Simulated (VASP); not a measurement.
VRu, 2 atoms in the cell. The structure is cubic, space group Pm-3m (No. 221). The conventional cell has a = 2.990 Å, b = 2.990 Å, c = 2.990 Å, α = 90.00°, β = 90.00°, γ = 90.00°. Ru (site symmetry m-3m) is surrounded by 8 V at 2.59 Å. Around V (site symmetry m-3m) lie 8 Ru at 2.59 Å. 

```yaml
Program: VASP 6.6.1
Task: single point
Functional: PBEsol
Potentials_or_basis: VASP PAW PBE potentials, release 64 (Ru_pv, V_sv)
Cutoff: 900 eV
k_mesh: 11 × 11 × 11
Occupations: fermi-dirac, width 0.05 eV
Spin: collinear spin, ferromagnetic start
Starting_moments: "[1.0, 2.0] μB"
Further_INCAR_settings: ADDGRID = False; ALGO = Normal; EDIFF = 1e-08; NBANDS = 24
```

Potentials or basis: VASP PAW PBE potentials, release 64 (Ru_pv, V_sv).

Launch:

```bash
$ cat potpaw_PBE.64/Ru_pv/POTCAR potpaw_PBE.64/V_sv/POTCAR > POTCAR
$ mpirun -np 1 vasp_std > vasp.out
```

Hardware: 1 thread of Intel(R) Xeon(R) Platinum 8488C (Sapphire Rapids) (shared host).

Q: Estimate the wall time of this run.

A: Run time: 3 min on 1 thread of Intel(R) Xeon(R) Platinum 8488C (Sapphire Rapids) (shared host), peak memory 0.28 GiB. Counts: scf iterations 27, k points 56.
